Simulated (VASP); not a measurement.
# InSn2Te3 (P-3m1) in VASP: notebook, part 2 of 2

VASP 6.6.1. The steps go on from the part before.

### Step 3. Single point, r2SCAN

This run uses another cell than the first one, of 31.58 Å³/atom.

POSCAR

```
InSn2Te3
1.0
    4.4597050000      0.0000000000      0.0000000000
   -2.2298520000      3.8622180000      0.0000000000
    0.0000000000      0.0000000000     11.0014840000
In Sn Te
1 2 3
Direct
    0.0000000000      0.0000000000      0.0000000000
    0.3333333333      0.6666666667      0.6686670000
    0.6666666667      0.3333333333      0.3313330000
    0.3333333333      0.6666666667      0.1657570000
    0.6666666667      0.3333333333      0.8342430000
    0.0000000000      0.0000000000      0.5000000000
```

INCAR.step1

```
PREC = Accurate ; ENCUT = 520
ISMEAR = -1 ; SIGMA = 0.1
LREAL = F ; LASPH = T
NELM = 60 ; NBANDS = 38
GGA = PE ; ALGO = Normal
EDIFF = 1E-4 ; LWAVE = T
LCHARG = F
```

INCAR.step2

```
PREC = Accurate ; ENCUT = 520
EDIFF = 1E-7 ; ISMEAR = -1
SIGMA = 0.1 ; LREAL = F
LASPH = T ; NELM = 60
ALGO = Normal ; ISIF = 2
LWAVE = F ; LCHARG = F
METAGGA = R2SCAN ; LMIXTAU = T
NBANDS = 38 ; ISTART = 1
```

KPOINTS

```
Automatic mesh
0
Gamma
  6 6 2
```

Potentials or basis: VASP PAW PBE potentials, release 64 (In_d, Sn_d, Te).

Launch:

```bash
> cat potpaw_PBE.64/In_d/POTCAR potpaw_PBE.64/Sn_d/POTCAR potpaw_PBE.64/Te/POTCAR > POTCAR
> cp INCAR.step1 INCAR
> mpirun -np 1 vasp_std > vasp.out
> cp INCAR.step2 INCAR
> mpirun -np 1 vasp_std > vasp.out
```

OUTCAR:

```text
PREC = Accurate
   ENCUT = 520
   EDIFF = 1E-7
   ISMEAR = -1
   LREAL = F
   LASPH = T
   NELM = 60
   ISIF = 2
   METAGGA = R2SCAN
   ISTART = 1

 ion  position               nearest neighbor table
   1  0.000  0.000  0.000-   4 3.16   5 3.16   4 3.16   5 3.16   5 3.16   4 3.16
   2  0.333  0.667  0.669-   5 3.15   5 3.15   5 3.15   6 3.17   6 3.17   6 3.17
   3  0.667  0.333  0.331-   4 3.15   4 3.15   4 3.15   6 3.17   6 3.17   6 3.17
   4  0.333  0.667  0.166-   3 3.15   3 3.15   3 3.15   1 3.16   1 3.16   1 3.16
   5  0.667  0.333  0.834-   2 3.15   2 3.15   2 3.15   1 3.16   1 3.16   1 3.16
   6  0.000  0.000  0.500-   2 3.17   3 3.17   2 3.17   3 3.17   3 3.17   2 3.17

  LATTYP: Found a hexagonal cell.
 ALAT       =     4.4597050000
 C/A-ratio  =     2.4668636154

  Lattice vectors:

 A1 = (   4.4597050000,   0.0000000000,   0.0000000000)
 A2 = (  -2.2298520000,   3.8622180000,   0.0000000000)
 A3 = (   0.0000000000,   0.0000000000,  11.0014840000)

Analysis of symmetry for initial positions (statically):
=====================================================================
 Subroutine PRICEL returns:
 Original cell was already a primitive cell.

 Routine SETGRP: Setting up the symmetry group for a
 hexagonal supercell.

 Subroutine GETGRP returns: Found 12 space group operations
 (whereof 12 operations were pure point group operations)
 out of a pool of 24 trial point group operations.

The static configuration has the point symmetry D_3d.

Analysis of symmetry for dynamics (positions and initial velocities):
=====================================================================
 Subroutine PRICEL returns:
 Original cell was already a primitive cell.

 Routine SETGRP: Setting up the symmetry group for a
 hexagonal supercell.

 Subroutine GETGRP returns: Found 12 space group operations
 (whereof 12 operations were pure point group operations)
 out of a pool of 24 trial point group operations.

The dynamic configuration has the point symmetry D_3d.

 Subroutine INISYM returns: Found 12 space group operations
 (whereof 12 operations are pure point group operations),
 and found     1 'primitive' translations

----------------------------------------------------------------------------------------

                                     Primitive cell

  volume of cell :     189.4934

  direct lattice vectors                    reciprocal lattice vectors
     4.459705000  0.000000000  0.000000000     0.224230078  0.129459261  0.000000000
    -2.229852000  3.862218000  0.000000000     0.000000000  0.258918580  0.000000000
     0.000000000  0.000000000 11.001484000     0.000000000  0.000000000  0.090896828

  length of vectors
     4.459705000  4.459704903 11.001484000     0.258918574  0.258918580  0.090896828

  position of ions in fractional coordinates (direct lattice)
     0.000000000  0.000000000  0.000000000
     0.333333333  0.666666667  0.668667000
     0.666666667  0.333333333  0.331333000
     0.333333333  0.666666667  0.165757000
     0.666666667  0.333333333  0.834243000
     0.000000000  0.000000000  0.500000000

  ion indices of the primitive-cell ions
   primitive index   ion index
                 1           1
[... 37 lines left out ...]
  0.500000 -0.000000  0.000000      3.000000
  0.166667  0.166667  0.000000      6.000000
  0.333333  0.166667  0.000000     12.000000
  0.333333  0.333333  0.000000      2.000000
  0.000000  0.000000  0.500000      1.000000
  0.166667  0.000000  0.500000      6.000000
  0.333333 -0.000000  0.500000      6.000000
  0.500000 -0.000000  0.500000      3.000000
  0.166667  0.166667  0.500000      6.000000
  0.333333  0.166667  0.500000     12.000000
  0.333333  0.333333  0.500000      2.000000
   k-points           NKPTS =     14   k-points in BZ     NKDIM =     14   number of bands    NBANDS=     38
   number of dos      NEDOS =    301   number of ions     NIONS =      6
   total plane-waves  NPLWV = 108864
   dimension x,y,z NGX =    36 NGY =   36 NGZ =   84
   dimension x,y,z NGXF=    72 NGYF=   72 NGZF=  168
   ions per type =               1   2   3
   NGX,Y,Z   is equivalent  to a cutoff of  13.42, 13.42, 12.69 a.u.
   NGXF,Y,Z  is equivalent  to a cutoff of  26.84, 26.84, 25.39 a.u.
 SYSTEM =  unknown system
   PREC   = accura    normal or accurate (medium, high low for compatibility)
   ISTART =      1    job   : 0-new  1-cont  2-samecut
   ICHARG =      0    charge: 1-file 2-atom 10-const
   ISPIN  =      1    spin polarized calculation?
   LNONCOLLINEAR =      F non collinear calculations
   LSORBIT =      F    spin-orbit coupling
   LASPH  =      T    aspherical Exc in radial PAW
   ENCUT  =  520.0 eV  38.22 Ry    6.18 a.u.   8.29  8.29 20.46*2*pi/ulx,y,z
   NELM   =     60;   NELMIN=  2; NELMDL=  0     # of ELM steps
   EDIFF  = 0.1E-06   stopping-criterion for ELM
   LREAL  =      F    real-space projection
   EDIFFG = 0.1E-05   stopping-criterion for IOM
   NSW    =      0    number of steps for IOM
   IBRION =     -1    ionic relax: 0-MD 1-quasi-New 2-CG
   NFREE  =      0    steps in history (QN), initial steepest desc. (CG)
   ISIF   =      2    stress and relaxation
   ISYM   =      2    0-nonsym 1-usesym 2-fastsym
   POTIM  = 0.5000    time-step for ionic-motion
   TEBEG  =    0.0;   TEEND  =   0.0 temperature during run
   PSTRESS=    0.0 pullay stress
   NELECT =      59.0000    total number of electrons
   NUPDOWN=      -1.0000    fix difference up-down
   EMIN   =  10.00;   EMAX   =-10.00  energy-range for DOS
   EFERMI =   0.00;   METHOD = LEGACY
   ISMEAR =    -1;   SIGMA  =   0.10  broadening in eV -4-tet -1-fermi 0-gaus
   EFERMI_NEDOS =   21; number of points for ismear=-14 and -15
   IALGO  =     38    algorithm
   IMIX   =      4    mixing-type and parameters
     AMIX     =   0.40;   BMIX     =  1.00
     AMIX_MAG =   1.60;   BMIX_MAG =  1.00
  volume/ion in A,a.u.               =      31.58       213.13
  Fermi-wavevector in a.u.,A,eV,Ry     =   1.109585  2.096813 16.751221  1.231180
  Thomas-Fermi vector in A             =   2.246127
   LORBIT       =      0    0 simple, 1 ext, 2 COOP (PROOUT), +10 PAW based schemes
   METAGGA = R2SCAN    functional components
   LHFCALC =     F    Hartree Fock is set to
   AEXX    =    0.0000 exact exchange contribution
   IVDW    =     0    specifies the selected vdW correction
   LEPSILON=     F    determine dielectric tensor
   LRPA    =     F    only Hartree local field effects (RPA)
 non-spin polarized calculation
  energy-cutoff  :      520.00
  volume of cell :      189.49
 maximum number of plane-waves:      5128
 NGX is ok and might be reduce to    36
   NGX = 17   NGY = 17   NGZ = 41

 number of electron      59.0000012 magnetization

 Free energy of the ion-electron system (eV)
  ---------------------------------------------------
  ext. energy  EPLUGINS =         0.00000000
  ---------------------------------------------------
  free energy    TOTEN  =      -150.16720913 eV

  energy without entropy =     -150.10986639  energy(sigma->0) =     -150.13853776

 E-fermi :   6.2818     XC(G=0):  -9.9642

 val. band max:        6.2316071110   @ k =   0.3333   0.1667   0.0000
 cond. band min:       6.2901737428   @ k =   0.0000   0.0000   0.0000
 fundamental gap:      0.0585666318
 Fermi energy:         6.2817935642

 k-point     1 :       0.0000    0.0000    0.0000
  band No.  band energies     occupation
      1     -16.0501      2.00000
      2     -16.0501      2.00000
      3     -16.0473      2.00000
      4     -16.0473      2.00000
      5     -16.0342      2.00000
      6     -16.0342      2.00000
[... 563 lines left out ...]
     37      11.4973      0.00000
     38      11.7137      0.00000

------------------------ aborting loop because EDIFF is reached ----------------------------------------

  FORCE on cell =-STRESS in cart. coord.  units (eV):
  Direction    XX          YY          ZZ          XY          YZ          ZX
  --------------------------------------------------------------------------------------
  -------------------------------------------------------------------------------------
  Total       -0.2922469     -0.2922470     -0.0647083     -0.0000000      0.0000000      0.0000000
  in kB       -2.4709637     -2.4709639     -0.5471124     -0.0000003      0.0000000      0.0000000
  external PRESSURE =      -1.8296800 kB  Pullay stress =       0.0000000 kB

 VOLUME and BASIS-vectors are now :
 -----------------------------------------------------------------------------
  energy-cutoff  :      520.00
  volume of cell :      189.49
      direct lattice vectors                 reciprocal lattice vectors
     4.459705000  0.000000000  0.000000000     0.224230078  0.129459261  0.000000000
    -2.229852000  3.862218000  0.000000000     0.000000000  0.258918580  0.000000000
     0.000000000  0.000000000 11.001484000     0.000000000  0.000000000  0.090896828

 POSITION                                       TOTAL-FORCE (eV/Angst)
 -----------------------------------------------------------------------------------
      0.00000      0.00000      0.00000         0.000000     -0.000000      0.000000
      0.00000      2.57481      7.35633        -0.000000     -0.000000      0.023299
      2.22985      1.28741      3.64515         0.000000      0.000000     -0.023299
      0.00000      2.57481      1.82357        -0.000000     -0.000000      0.020242
      2.22985      1.28741      9.17791        -0.000000     -0.000000     -0.020242
      0.00000      0.00000      5.50074         0.000000     -0.000000      0.000000
 -----------------------------------------------------------------------------------
    total drift:                               -0.000000     -0.000000      0.000000

  FREE ENERGIE OF THE ION-ELECTRON SYSTEM (eV)
  ---------------------------------------------------
  free  energy   TOTEN  =      -150.1672091288 eV

  energy  without entropy=     -150.1098663853  energy(sigma->0) =     -150.13853776
```

Run time: 7.8 min. Hardware: 1 thread of Intel Xeon Platinum 8559C (Emerald Rapids), shared host; peak memory 0.42 GiB.

Results:

* Free energy: -150.1672 eV
* Pressure: -0.2 GPa
* Largest force: 0.023 eV/Å
* Band gap on the k mesh: zero (an odd number of electrons rules out a gap without spin polarisation)

Forces on the atoms (eV/Å):
```
In   0.000  0.000  0.000
Sn   0.000  0.000  0.023
Sn   0.000  0.000 -0.023
Te   0.000  0.000  0.020
Te   0.000  0.000 -0.020
Te   0.000  0.000  0.000
```

Stress tensor (GPa, compression positive):
```
-0.25  0.00  0.00
 0.00 -0.25  0.00
 0.00  0.00 -0.05
```

Caveat: the PAW data sets were made with another functional, which shifts forces and pressure a little; spin-orbit coupling is left out, which moves the levels of the heavy elements.

### Step 4. Single point, r2SCAN

This run uses another cell than the first one, of 32.21 Å³/atom.

Edit POSCAR of step 3 so:

```diff
@@ -2,5 +2,5 @@
 1.0
-    4.4597050000      0.0000000000      0.0000000000
-   -2.2298520000      3.8622180000      0.0000000000
-    0.0000000000      0.0000000000     11.0014840000
+    4.4892403309      0.0000000000      0.0000000000
+   -2.2446196622      3.8877963481      0.0000000000
+    0.0000000000      0.0000000000     11.0743436333
 In Sn Te
```

INCAR.step1 is that of step 3.

Edit INCAR.step2 of step 3 so:

```diff
@@ -1,3 +1,3 @@
 PREC = Accurate ; ENCUT = 520
-EDIFF = 1E-7 ; ISMEAR = -1
+EDIFF = 1E-6 ; ISMEAR = -1
 SIGMA = 0.1 ; LREAL = F
```

KPOINTS

```
regular mesh
0
Gamma
  6 6 2
```

Launch:

```bash
> cat potpaw_PBE.64/In_d/POTCAR potpaw_PBE.64/Sn_d/POTCAR potpaw_PBE.64/Te/POTCAR > POTCAR
> cp INCAR.step1 INCAR
> mpirun -np 1 vasp_std > vasp.out
> cp INCAR.step2 INCAR
> mpirun -np 1 vasp_std > vasp.out
```

Wall time 6.1 min (1 thread of Intel Xeon Platinum 8559C (Emerald Rapids), shared host); peak memory 0.41 GiB.

It converged, with:

| Quantity | Value |
| --- | --- |
| Free energy | -150.1540 eV |
| Pressure | -1.0 GPa |
| Largest force | 0.042 eV/Å |
| Band gap on the k mesh | zero (an odd number of electrons rules out a gap without spin polarisation) |

Forces on the atoms (eV/Å):
```
In   0.000  0.000  0.000
Sn   0.000  0.000  0.028
Sn   0.000  0.000 -0.028
Te   0.000  0.000  0.042
Te   0.000  0.000 -0.042
Te   0.000  0.000  0.000
```

Stress tensor (GPa, compression positive):
```
-1.06  0.00  0.00
 0.00 -1.06  0.00
 0.00  0.00 -0.90
```

Levels at points of the mesh, in eV from the Fermi level:
| k point | band 27 | band 28 | band 29 | band 30 | band 31 | band 32 |
| --- | --- | --- | --- | --- | --- | --- |
| (0.00, 0.00, 0.00) | -1.57 | -1.57 | -0.02 | 0.41 | 1.46 | 1.46 |
| (0.50, 0.00, 0.00) | -2.27 | -2.12 | -1.08 | -0.76 | 2.10 | 2.21 |
| (0.00, 0.00, 0.50) | -1.48 | -0.90 | -0.80 | 0.91 | 1.16 | 1.18 |
| (0.50, 0.00, 0.50) | -2.50 | -1.53 | -1.50 | 0.88 | 1.04 | 1.22 |

Caveat: the PAW data sets were made with another functional, which shifts forces and pressure a little; spin-orbit coupling is left out, which moves the levels of the heavy elements.

### Step 5. Single point, r2SCAN

This run uses another cell than the first one, of 32.85 Å³/atom.

Edit POSCAR of step 4 so:

```diff
@@ -2,5 +2,5 @@
 1.0
-    4.4892403309      0.0000000000      0.0000000000
-   -2.2446196622      3.8877963481      0.0000000000
-    0.0000000000      0.0000000000     11.0743436333
+    4.5183920590      0.0000000000      0.0000000000
+   -2.2591955229      3.9130424863      0.0000000000
+    0.0000000000      0.0000000000     11.1462569706
 In Sn Te
```

INCAR.step1

```
PREC = Accurate
ENCUT = 520
ISMEAR = -1
SIGMA = 0.1
LREAL = F
LASPH = T
NELM = 100
NBANDS = 38
GGA = PE
ALGO = Normal
EDIFF = 1E-4
LWAVE = T
LCHARG = F
```

INCAR.step2

```
PREC = Accurate
ENCUT = 520
EDIFF = 1E-7
ISMEAR = -1
SIGMA = 0.1
LREAL = F
LASPH = T
NELM = 100
ALGO = Normal
ISIF = 2
LWAVE = F
LCHARG = T
METAGGA = R2SCAN
LMIXTAU = T
LELF = T
LVHAR = T
NBANDS = 38
ISTART = 1
```

KPOINTS

```
Automatic mesh
0
Gamma
  6 6 2
```

Potentials or basis: VASP PAW PBE potentials, release 64 (In_d, Sn_d, Te).

Launch:

```bash
> cat potpaw_PBE.64/In_d/POTCAR potpaw_PBE.64/Sn_d/POTCAR potpaw_PBE.64/Te/POTCAR > POTCAR
> cp INCAR.step1 INCAR
> mpirun -np 1 vasp_std > vasp.out
> cp INCAR.step2 INCAR
> mpirun -np 1 vasp_std > vasp.out
```

OUTCAR:

```text
PREC = Accurate
   ENCUT = 520
   EDIFF = 1E-7
   ISMEAR = -1
   LREAL = F
   LASPH = T
   NELM = 100
   ISIF = 2
   METAGGA = R2SCAN
   ISTART = 1

 ion  position               nearest neighbor table
   1  0.000  0.000  0.000-   4 3.20   5 3.20   4 3.20   5 3.20   5 3.20   4 3.20
   2  0.333  0.667  0.669-   5 3.20   5 3.20   5 3.20   6 3.22   6 3.22   6 3.22
   3  0.667  0.333  0.331-   4 3.20   4 3.20   4 3.20   6 3.22   6 3.22   6 3.22
   4  0.333  0.667  0.166-   3 3.20   3 3.20   3 3.20   1 3.20   1 3.20   1 3.20
[... 770 lines left out ...]
  -------------------------------------------------------------------------------------
  Total       -2.1893224     -2.1893226     -2.0433199     -0.0000003      0.0000000      0.0000000
  in kB      -17.7988843    -17.7988860    -16.6119046     -0.0000023      0.0000000      0.0000000
  external PRESSURE =     -17.4032250 kB  Pullay stress =       0.0000000 kB

 VOLUME and BASIS-vectors are now :
 -----------------------------------------------------------------------------
  energy-cutoff  :      520.00
  volume of cell :      197.07
      direct lattice vectors                 reciprocal lattice vectors
     4.518392059  0.000000000  0.000000000     0.221317669  0.127777782  0.000000000
    -2.259195523  3.913042486  0.000000000     0.000000000  0.255555620  0.000000000
     0.000000000  0.000000000 11.146256971     0.000000000  0.000000000  0.089716216

 POSITION                                       TOTAL-FORCE (eV/Angst)
 -----------------------------------------------------------------------------------
      0.00000      0.00000      0.00000        -0.000000      0.000000      0.000000
      0.00000      2.60869      7.45313        -0.000000      0.000000      0.032739
      2.25920      1.30435      3.69312        -0.000000     -0.000000     -0.032739
      0.00000      2.60869      1.84757         0.000000      0.000000      0.062436
      2.25920      1.30435      9.29869         0.000000      0.000000     -0.062436
      0.00000      0.00000      5.57313        -0.000000      0.000000      0.000000
 -----------------------------------------------------------------------------------
    total drift:                               -0.000000     -0.000000      0.000000

  FREE ENERGIE OF THE ION-ELECTRON SYSTEM (eV)
  ---------------------------------------------------
  free  energy   TOTEN  =      -150.1223560033 eV

  energy  without entropy=     -150.0592798545  energy(sigma->0) =     -150.09081793
```

Wall time 5.8 min (1 thread of Intel Xeon Platinum 8559C (Emerald Rapids), shared host); peak memory 0.42 GiB.

Results:

```yaml
Free_energy: -150.1224 eV
Pressure: -1.7 GPa
Largest_force: 0.062 eV/Å
Band_gap_on_the_k_mesh: zero (an odd number of electrons rules out a gap without spin polarisation)
```

Forces on the atoms (eV/Å):
```
In   0.000  0.000  0.000
Sn   0.000  0.000  0.033
Sn   0.000  0.000 -0.033
Te   0.000  0.000  0.062
Te   0.000  0.000 -0.062
Te   0.000  0.000  0.000
```

Stress tensor (GPa, compression positive):
```
-1.78  0.00  0.00
 0.00 -1.78  0.00
 0.00  0.00 -1.66
```

Caveat: the PAW data sets were made with another functional, which shifts forces and pressure a little; spin-orbit coupling is left out, which moves the levels of the heavy elements.

### Step 6. The runs side by side

| cell | gap on the mesh (eV) | pressure (GPa) | largest force (eV/Å) |
| --- | --- | --- | --- |
| a = 4.430, b = 4.430, c = 10.928 Å, angles 90.0, 90.0, 120.0°, 6 atoms | none | 0.7 | 0.02 |
| a = 4.460, b = 4.460, c = 11.001 Å, angles 90.0, 90.0, 120.0°, 6 atoms | none | -0.2 | 0.02 |
| a = 4.489, b = 4.489, c = 11.074 Å, angles 90.0, 90.0, 120.0°, 6 atoms | none | -1.0 | 0.04 |
| a = 4.518, b = 4.518, c = 11.146 Å, angles 90.0, 90.0, 120.0°, 6 atoms | none | -1.7 | 0.06 |

Alike in all rows: task single point; level r2SCAN; potentials or basis VASP PAW PBE potentials, release 64 (In_d, Sn_d, Te); no spin polarisation; k mesh 6 × 6 × 2; cutoff (eV) 520; smearing fermi-dirac 0.1 eV.

Caveats: the PAW data sets were made with another functional, which shifts forces and pressure a little; spin-orbit coupling is left out, which moves the levels of the heavy elements.

Total energies depend on the potentials used, so only differences within one code and one set of settings carry meaning.
